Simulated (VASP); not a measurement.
# Core-hole spectrum of Ta2O5, part 4 of 5

Wanted: the near-edge structure of Ta2O5. The cell has space group P2/m, a computed entry that need not be the common form of this compound. The start is a computed cell from the Materials Project.

VASP 6.6.1, plane waves and PAW; the level of theory is named at each step.

So far. Step 2 (Relaxation): At r2SCAN, with these data sets, the largest force is down to 0.0053 eV/Å. Step 4 (K edge, Wyckoff site O n, full hole): The smoothed xx curve reaches a tenth of its top at about 517 eV.

## Step 5: K edge, Wyckoff site O n, half hole

This step: supercell core-hole method, LDA, half hole; plane waves and PAW (O, Ta_pv, O) (VASP 6.6.1).

Half an electron is taken from the core level (CLZ = 0.5) and none is added to the valence: the transition-potential approximation. NBANDS covers the range above the edge. The first density still holds the charge taken from the core, which is what the BRMIX lines of the log report.

Contents of INCAR:

```
SYSTEM = Ta2O5
PREC = Accurate
ENCUT = 400
EDIFF = 1E-06
NELM = 100
ISMEAR = 0
SIGMA = 0.05
LREAL = Auto
ALGO = Normal
GGA = CA
NBANDS = 656
LASPH = .TRUE.
LWAVE = .FALSE.
LCHARG = .FALSE.
ICORELEVEL = 2
CLNT = 1
CLN = 1
CLL = 0
CLZ = 0.5
CH_LSPEC = .TRUE.
CH_NEDOS = 1500
CH_SIGMA = 0.5
NELECT = 416
```

Contents of POSCAR:

```
Ta2O5
1.0
    7.6828160278      0.0000000000      0.0000000000
    0.0000000000      7.7254315000      0.0000000000
   -3.6378842890      0.0000000000     13.0579188402
O Ta O
1 16 39
Direct
    0.3309113707      0.2500000000      0.3993194340
    0.3242191352      0.0000000000      0.3956512636
    0.3242191352      0.0000000000      0.8956512636
    0.3242191352      0.5000000000      0.3956512636
    0.3242191352      0.5000000000      0.8956512636
    0.8242191352      0.0000000000      0.3956512636
    0.8242191352      0.0000000000      0.8956512636
    0.8242191352      0.5000000000      0.3956512636
    0.8242191352      0.5000000000      0.8956512636
    0.1757808648      0.0000000000      0.1043487364
    0.1757808648      0.0000000000      0.6043487364
    0.1757808648      0.5000000000      0.1043487364
    0.1757808648      0.5000000000      0.6043487364
    0.6757808648      0.0000000000      0.1043487364
    0.6757808648      0.0000000000      0.6043487364
    0.6757808648      0.5000000000      0.1043487364
    0.6757808648      0.5000000000      0.6043487364
    0.3309113707      0.2500000000      0.8993194340
    0.3309113707      0.7500000000      0.3993194340
    0.3309113707      0.7500000000      0.8993194340
    0.8309113707      0.2500000000      0.3993194340
    0.8309113707      0.2500000000      0.8993194340
    0.8309113707      0.7500000000      0.3993194340
    0.8309113707      0.7500000000      0.8993194340
    0.1690886292      0.2500000000      0.1006805660
    0.1690886292      0.2500000000      0.6006805661
    0.1690886292      0.7500000000      0.1006805660
    0.1690886292      0.7500000000      0.6006805661
    0.6690886292      0.2500000000      0.1006805660
    0.6690886292      0.2500000000      0.6006805661
    0.6690886292      0.7500000000      0.1006805660
    0.6690886292      0.7500000000      0.6006805661
    0.0946197783      0.0000000000      0.4352215941
    0.0946197783      0.0000000000      0.9352215941
    0.0946197783      0.5000000000      0.4352215941
    0.0946197783      0.5000000000      0.9352215941
    0.5946197782      0.0000000000      0.4352215941
    0.5946197782      0.0000000000      0.9352215941
    0.5946197782      0.5000000000      0.4352215941
    0.5946197782      0.5000000000      0.9352215941
    0.4053802218      0.0000000000      0.0647784059
    0.4053802218      0.0000000000      0.5647784059
    0.4053802218      0.5000000000      0.0647784059
    0.4053802218      0.5000000000      0.5647784059
    0.9053802217      0.0000000000      0.0647784059
    0.9053802217      0.0000000000      0.5647784059
    0.9053802217      0.5000000000      0.0647784059
    0.9053802217      0.5000000000      0.5647784059
    0.2500000000      0.0000000000      0.2500000000
    0.2500000000      0.0000000000      0.7500000000
    0.2500000000      0.5000000000      0.2500000000
    0.2500000000      0.5000000000      0.7500000000
    0.7500000000      0.0000000000      0.2500000000
    0.7500000000      0.0000000000      0.7500000000
    0.7500000000      0.5000000000      0.2500000000
    0.7500000000      0.5000000000      0.7500000000
```

Contents of KPOINTS:

```
Automatic mesh
0
Gamma
2 2 2
0 0 0
```

Potentials, in the order of the species: O, Ta_pv and O (PBE family, release 64).

Command:

```bash
> mpirun -np 8 vasp_std
```

Output:

```text
[... set-up lines as in an earlier step ...]
 entering main loop
       N       E                     dE             d eps       ncg     rms          rms(c)
DAV:   1     0.317789874191E+04    0.31779E+04   -0.14726E+05 10496   0.520E+02
DAV:   2    -0.492447367725E+03   -0.36703E+04   -0.34357E+04 11536   0.204E+02
DAV:   3    -0.771265199171E+03   -0.27882E+03   -0.27299E+03 12168   0.570E+01
DAV:   4    -0.773825612313E+03   -0.25604E+01   -0.25586E+01 11640   0.537E+00
DAV:   5    -0.773839405503E+03   -0.13793E-01   -0.13792E-01 11880   0.376E-01BRMIX: very serious problems
 the old and the new charge density differ
 old charge density:   416.50000 new  416.00003
    0.142E+02
DAV:   6    -0.663539189666E+03    0.11030E+03   -0.89044E+01 11688   0.207E+01    0.471E+01
DAV:   7    -0.660389228204E+03    0.31500E+01   -0.16417E+01 11544   0.548E+00    0.361E+01
DAV:   8    -0.659198588299E+03    0.11906E+01   -0.23778E+00 11576   0.315E+00    0.115E+01
DAV:   9    -0.658811842383E+03    0.38675E+00   -0.26942E-01 11456   0.117E+00    0.116E+00
DAV:  10    -0.658790542519E+03    0.21300E-01   -0.58578E-02 11848   0.340E-01    0.123E+00
DAV:  11    -0.658790789623E+03   -0.24710E-03   -0.47166E-03 11720   0.980E-02    0.174E-01
DAV:  12    -0.658790854267E+03   -0.64644E-04   -0.36211E-04 11712   0.356E-02    0.734E-02
DAV:  13    -0.658790919174E+03   -0.64907E-04   -0.75559E-05 11472   0.140E-02    0.301E-02
DAV:  14    -0.658790956996E+03   -0.37822E-04   -0.12355E-05 11712   0.513E-03    0.107E-02
DAV:  15    -0.658790967371E+03   -0.10375E-04   -0.24665E-06 11128   0.248E-03    0.823E-03
DAV:  16    -0.658790968728E+03   -0.13571E-05   -0.57271E-07  9952   0.131E-03    0.266E-03
DAV:  17    -0.658790968801E+03   -0.72978E-07   -0.98339E-08  7976   0.426E-04
   1 F= -.65879097E+03 E0= -.65879097E+03  d E =-.426470E-31
 Starting Core_Hole_Spec
 Ending Core_Hole_Spec
```

It took 29 min on 8 MPI ranks of AMD EPYC 7R43, shared host; peak memory 2.7 GiB.

OUTCAR, selected parts (step 5):

```text
NELECT = 416

 the core state eigenenergies are
   1-  1s   -537.8391
   2-  1s -67338.0736  2s -11563.9055  2p -10131.0773  3s  -2645.3567  3p  -2219.3980
       3d  -1723.1511  4s   -535.3041  4p   -395.6096  4d   -216.9886  4f    -19.5747
       5s    -67.5743
   3-  1s -67337.2518  2s -11563.0876  2p -10130.2589  3s  -2644.5476  3p  -2218.5890
       3d  -1722.3408  4s   -534.5085  4p   -394.8153  4d   -216.1960  4f    -18.7888
       5s    -66.8146
   4-  1s -67338.0736  2s -11563.9055  2p -10131.0773  3s  -2645.3567  3p  -2219.3980
       3d  -1723.1511  4s   -535.3041  4p   -395.6096  4d   -216.9886  4f    -19.5747
       5s    -67.5743
   5-  1s -67337.2518  2s -11563.0876  2p -10130.2589  3s  -2644.5476  3p  -2218.5890
       3d  -1722.3408  4s   -534.5085  4p   -394.8153  4d   -216.1960  4f    -18.7888
       5s    -66.8146
   6-  1s -67337.5103  2s -11563.3464  2p -10130.5177  3s  -2644.8070  3p  -2218.8484
       3d  -1722.6001  4s   -534.7687  4p   -395.0756  4d   -216.4564  4f    -19.0496
       5s    -67.0769
   7-  1s -67337.2499  2s -11563.0857  2p -10130.2570  3s  -2644.5457  3p  -2218.5871
       3d  -1722.3389  4s   -534.5066  4p   -394.8135  4d   -216.1941  4f    -18.7870
       5s    -66.8128
   8-  1s -67337.5103  2s -11563.3464  2p -10130.5177  3s  -2644.8070  3p  -2218.8484
       3d  -1722.6001  4s   -534.7687  4p   -395.0756  4d   -216.4564  4f    -19.0496
       5s    -67.0769
   9-  1s -67337.2499  2s -11563.0857  2p -10130.2570  3s  -2644.5457  3p  -2218.5871
       3d  -1722.3389  4s   -534.5066  4p   -394.8135  4d   -216.1941  4f    -18.7870
       5s    -66.8128
[...]
55-  1s   -504.4049
  56-  1s   -504.3180

 E-fermi :   1.1774

 k-point     1 :       0.0000    0.0000    0.0000
  band No.  band energies     occupation
    ...
    204       0.3323      2.00000
    205       0.4219      2.00000
    206       0.5412      2.00000
    207       0.7187      2.00000
    208       0.7681      2.00000
    209       2.5199      0.00000
    210       2.8505      0.00000
    211       2.8877      0.00000
    212       3.0726      0.00000
    213       3.1313      0.00000
    ...

  Total      -52.9957909    -48.1960993    -54.9600405      0.0000000      0.0000000     -0.7501057
  in kB     -109.5556590    -99.6334865   -113.6162581      0.0000000      0.0000000     -1.5506576
  external PRESSURE =    -107.6018012 kB  Pullay stress =       0.0000000 kB

 POSITION                                       TOTAL-FORCE (eV/Angst)
 -----------------------------------------------------------------------------------
      1.08965      1.93136      5.21428         0.030904      0.000000      0.070498
      1.05158      0.00000      5.16638        -0.034867     -2.239826      0.131694
     -0.76736      0.00000     11.69534        -0.017666     -0.001314      0.175398
      1.05158      3.86272      5.16638        -0.034867      2.239826      0.131694
     -0.76736      3.86272     11.69534        -0.017666      0.001314      0.175398
      4.89299      0.00000      5.16638        -0.060496     -0.045654     -0.117574
      3.07405      0.00000     11.69534        -0.091849     -0.001348      0.175266
      4.89299      3.86272      5.16638        -0.060496      0.045654     -0.117574
      3.07405      3.86272     11.69534        -0.091849      0.001348      0.175266
      0.97088      0.00000      1.36258         0.043472     -0.022153     -0.938043
     -0.84806      0.00000      7.89154        -0.146766     -0.051006      0.464868
      0.97088      3.86272      1.36258         0.043472      0.022153     -0.938043
     -0.84806      3.86272      7.89154        -0.146766      0.051006      0.464868
      4.81229      0.00000      1.36258         0.060991     -0.010613     -0.418232
      2.99335      0.00000      7.89154         0.257406     -0.052733      0.454965
      4.81229      3.86272      1.36258         0.060991      0.010613     -0.418232
      2.99335      3.86272      7.89154         0.257406      0.052733      0.454965
     -0.72929      1.93136     11.74324         0.025697      0.000000      0.054402
      1.08965      5.79407      5.21428        -0.047544      0.000000     -0.037379
     -0.72929      5.79407     11.74324         0.026030      0.000000      0.054148
      4.93106      1.93136      5.21428         0.044377      0.000000      0.092645
      3.11212      1.93136     11.74324         0.042053      0.000000      0.054882
      4.93106      5.79407      5.21428         0.044633      0.000000      0.103459
      3.11212      5.79407     11.74324         0.041683      0.000000      0.054554
[...]
-----------------------------------------------------------------------------------
    total drift:                                0.000154      0.000000      0.000040

  FREE ENERGIE OF THE ION-ELECTRON SYSTEM (eV)
  ---------------------------------------------------
  free  energy   TOTEN  =      -658.7909688010 eV

  energy  without entropy=     -658.7909688010  energy(sigma->0) =     -658.79096880

[... 9 parts as in an earlier step ...]

[... 6 further parts left out ...]
```

Numbers from this step:

| Property | Result |
| --- | --- |
| free energy (TOTEN) | -658.7910 eV |
| Fermi energy | 1.177 eV |

Smoothed further by a Gaussian, to a width of roughly 1 to 1.2 eV in all; heights scale with one over the cell volume; the energy axis is the program's own, and the fall at its high end is where NBANDS ends. Imaginary dielectric function times 10^5 against photon energy; read off at these points:

| photon energy (eV) | xx | yy | zz |
| --- | --- | --- | --- |
| 514.0 | 6.5e-5 | 0 | 2.3e-4 |
| 515.0 | 0.00174 | 0 | 0.00707 |
| 516.0 | 0.00133 | 0.00312 | 0.00626 |
| 517.0 | 0.0246 | 0.0815 | 0.0131 |
| 518.0 | 2.02 | 0.153 | 1.87 |
| 519.0 | 7.35 | 0.195 | 7.17 |
| 520.0 | 8.47 | 0.116 | 8.19 |
| 520.2 | 8.89 | 0.0916 | 8.76 |
| 521.0 | 3.93 | 0.0606 | 4.07 |
| 522.0 | 1.08 | 0.240 | 1.43 |
| 523.0 | 0.891 | 0.595 | 0.789 |
| 524.0 | 1.30 | 4.29 | 1.03 |
| 525.0 | 1.07 | 8.13 | 1.88 |
| 526.0 | 2.25 | 6.89 | 2.21 |
| 527.0 | 3.79 | 6.56 | 2.93 |
| 528.0 | 4.00 | 6.31 | 4.84 |
| 528.2 | 3.95 | 7.89 | 4.91 |
| 529.0 | 2.96 | 13.4 | 4.31 |
| 530.0 | 2.23 | 8.09 | 2.52 |
| 531.0 | 3.19 | 5.78 | 1.34 |
| 532.0 | 1.50 | 2.58 | 1.31 |
| 533.0 | 1.96 | 2.07 | 1.83 |
| 534.0 | 1.82 | 1.09 | 2.26 |
| 535.0 | 1.19 | 0.531 | 1.66 |
| 536.0 | 1.51 | 0.613 | 1.64 |
| 537.0 | 2.46 | 0.995 | 3.25 |
| 538.0 | 3.46 | 1.04 | 2.16 |
| 538.2 | 3.51 | 1.09 | 2.00 |
| 539.0 | 2.93 | 1.05 | 2.01 |
| 540.0 | 2.72 | 0.704 | 2.23 |
| 541.0 | 4.02 | 0.464 | 2.42 |
| 542.0 | 2.13 | 0.572 | 1.46 |
| 543.0 | 1.35 | 0.896 | 1.57 |
| 544.0 | 1.01 | 0.774 | 1.64 |
| 545.0 | 1.31 | 0.639 | 1.96 |
| 546.0 | 1.11 | 0.715 | 1.71 |
| 547.0 | 1.08 | 0.856 | 2.97 |
| 548.0 | 1.23 | 0.997 | 3.09 |
| 549.0 | 1.79 | 1.23 | 2.99 |
| 550.0 | 2.69 | 1.17 | 2.36 |
| 551.0 | 2.32 | 0.893 | 2.05 |
| 552.0 | 0.459 | 0.150 | 0.386 |
| 553.0 | 0.00788 | 0.00251 | 0.00523 |
| 554.0 | 0 | 0 | 0 |

The smoothed xx curve reaches a tenth of its top at about 518 eV.

(Continued in part 5 of 5.)

[Lines on the potential files, build, host, timing and source positions are cut from VASP's logs without a mark.]

[Logs are printed without paths, hosts, clocks, repeated set-up lines and the standing remarks that a program may print on its own settings, such as how far it seeks lower states.]

[Hosts, paths, dates, database ids (printed as entryN), source tags and the programs' standing remarks are cut or masked in the printed files.]
